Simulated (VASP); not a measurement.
# TiNi: convergence, energy at fixed spin moment

TiNi, P4/mmm (no. 123), 2 atoms in the cell. PBEsol, fixed spin moment; PAW potentials Ni, Ti_sv (PBE set). VASP 6.6.1.

Wanted: energies at fixed moments within 2 meV/atom; moment left free within 0.06 muB per cell.

Volume against the source cell: 1.

POSCAR:
```
TiNi
1.0
    2.7358030000      0.0000000000      0.0000000000
    0.0000000000      2.7358030000      0.0000000000
    0.0000000000      0.0000000000      3.5814100000
Ni Ti
1 1
Direct
    0.0000000000      0.0000000000      0.0000000000
    0.5000000000      0.5000000000      0.5000000000
```

The series start from Electronic algorithm: Normal; Cutoff (eV): 430; k-point spacing (1/Å): 0.22; Smearing: MP 0.1. Each series keeps the choices made before it, and each single choice may use up half of a tolerance. Times cover all steps of a run.

## Cutoff (eV)

| Cutoff (eV) | Energies at fixed moments, largest deviation (meV/atom) | Moment left free (muB per cell) | Time (s) |
|---|---|---|---|
| 300 | 1.1 | 0.000 | 137 |
| 360 | 0.8 | 0.000 | 154 |
| 430 | 0.1 | 0.000 | 222 |
| 520 | 0.1 | 0.000 | 232 |
| 600 (reference) | 0.0 | 0.000 | 241 |

Chosen: 360, the loosest value from which every tighter one stays within half of the tolerance.

## k-point spacing (1/Å)

| k-point spacing (1/Å) | Energies at fixed moments, largest deviation (meV/atom) | Moment left free (muB per cell) | Time (s) |
|---|---|---|---|
| 0.4 | 24.3 | 0.144 | 62 |
| 0.3 | 3.6 | 0.002 | 95 |
| 0.22 | 5.2 | 0.000 | 154 |
| 0.16 | 0.7 | 0.000 | 280 |
| 0.12 (reference) | 0.0 | 0.000 | 686 |

Chosen: 0.16.

## Smearing

| Smearing | Energies at fixed moments, largest deviation (meV/atom) | Moment left free (muB per cell) |
|---|---|---|
| MP 0.2 | 0.9 | 0.001 |
| MP 0.1 | 1.0 | 0.000 |
| MP 0.05 | 1.0 | 0.000 |
| tetrahedron (reference) | 0.0 | 0.000 |

Chosen: MP 0.05.

## All choices together

| Input | Energies at fixed moments, largest deviation (meV/atom) | Moment left free (muB per cell) | Time (s) |
|---|---|---|---|
| default cutoff, precision and threshold on a coarse mesh (naive) | 65.7 | 0.025 | 22 |
| chosen settings | 1.9 | 0.000 | 361 |
| reference settings throughout | 0.0 | 0.000 | 1029 |

The tolerance is met.

Values of the reference run: Energies at fixed moments: 0, 7.121, 34.82, 91.31, 202.1, 378.6 meV/atom, against the smallest moment.

## The input

INCAR.step1:
```
PREC = Accurate
ENCUT = 360
EDIFF = 1E-7
NELM = 200
ALGO = Normal
ISMEAR = 1
SIGMA = 0.05
LREAL = F
LASPH = T
LMAXMIX = 4
LORBIT = 11
LWAVE = F
LCHARG = F
GGA = PS
ISPIN = 2
ISIF = 2
NUPDOWN = 0.0
MAGMOM = 0 0
```

INCAR.step2, as INCAR.step1 but for:
```
- NUPDOWN = 0.0
- MAGMOM = 0 0
+ NUPDOWN = 0.52
+ MAGMOM = 0.26 0.26
```

INCAR.step3 to INCAR.step6 change the same tags again: MAGMOM = 0.52 0.52, 0.78 0.78, 1.04 1.04, 1.3 1.3; NUPDOWN = 1.04, 1.56, 2.08, 2.6.

INCAR.step7, as INCAR.step6 but for:
```
- NUPDOWN = 2.6
```

KPOINTS:
```
Automatic mesh
0
Gamma
  15 15 11
  0 0 0
```

Commands (each step's output is kept before the next begins):
```
cat potpaw_PBE.64/Ni/POTCAR potpaw_PBE.64/Ti_sv/POTCAR > POTCAR
cp INCAR.step1 INCAR
mpirun -np 4 vasp_std > vasp.out
rm WAVECAR CHG
cp INCAR.step2 INCAR
mpirun -np 4 vasp_std > vasp.out
rm WAVECAR CHG
cp INCAR.step3 INCAR
mpirun -np 4 vasp_std > vasp.out
rm WAVECAR CHG
cp INCAR.step4 INCAR
mpirun -np 4 vasp_std > vasp.out
rm WAVECAR CHG
cp INCAR.step5 INCAR
mpirun -np 4 vasp_std > vasp.out
rm WAVECAR CHG
cp INCAR.step6 INCAR
mpirun -np 4 vasp_std > vasp.out
rm WAVECAR CHG
cp INCAR.step7 INCAR
mpirun -np 4 vasp_std > vasp.out
```

Limits: Only the total moment is fixed, so points can lie on different arrangements of the site moments.

The chosen input took VASP 6.6.1 361 s on 4 cores (Intel Xeon Platinum 8259CL @ 2.50GHz (Skylake/Cascade Lake)), a shared host.

## An input that fails: moment fixed beyond the electrons at hand

It ran out of time.

Changes against the starting input:
```
(step 2)
- NELM = 200
- NUPDOWN = 0.52
+ NELM = 50
+ NUPDOWN = 32
```
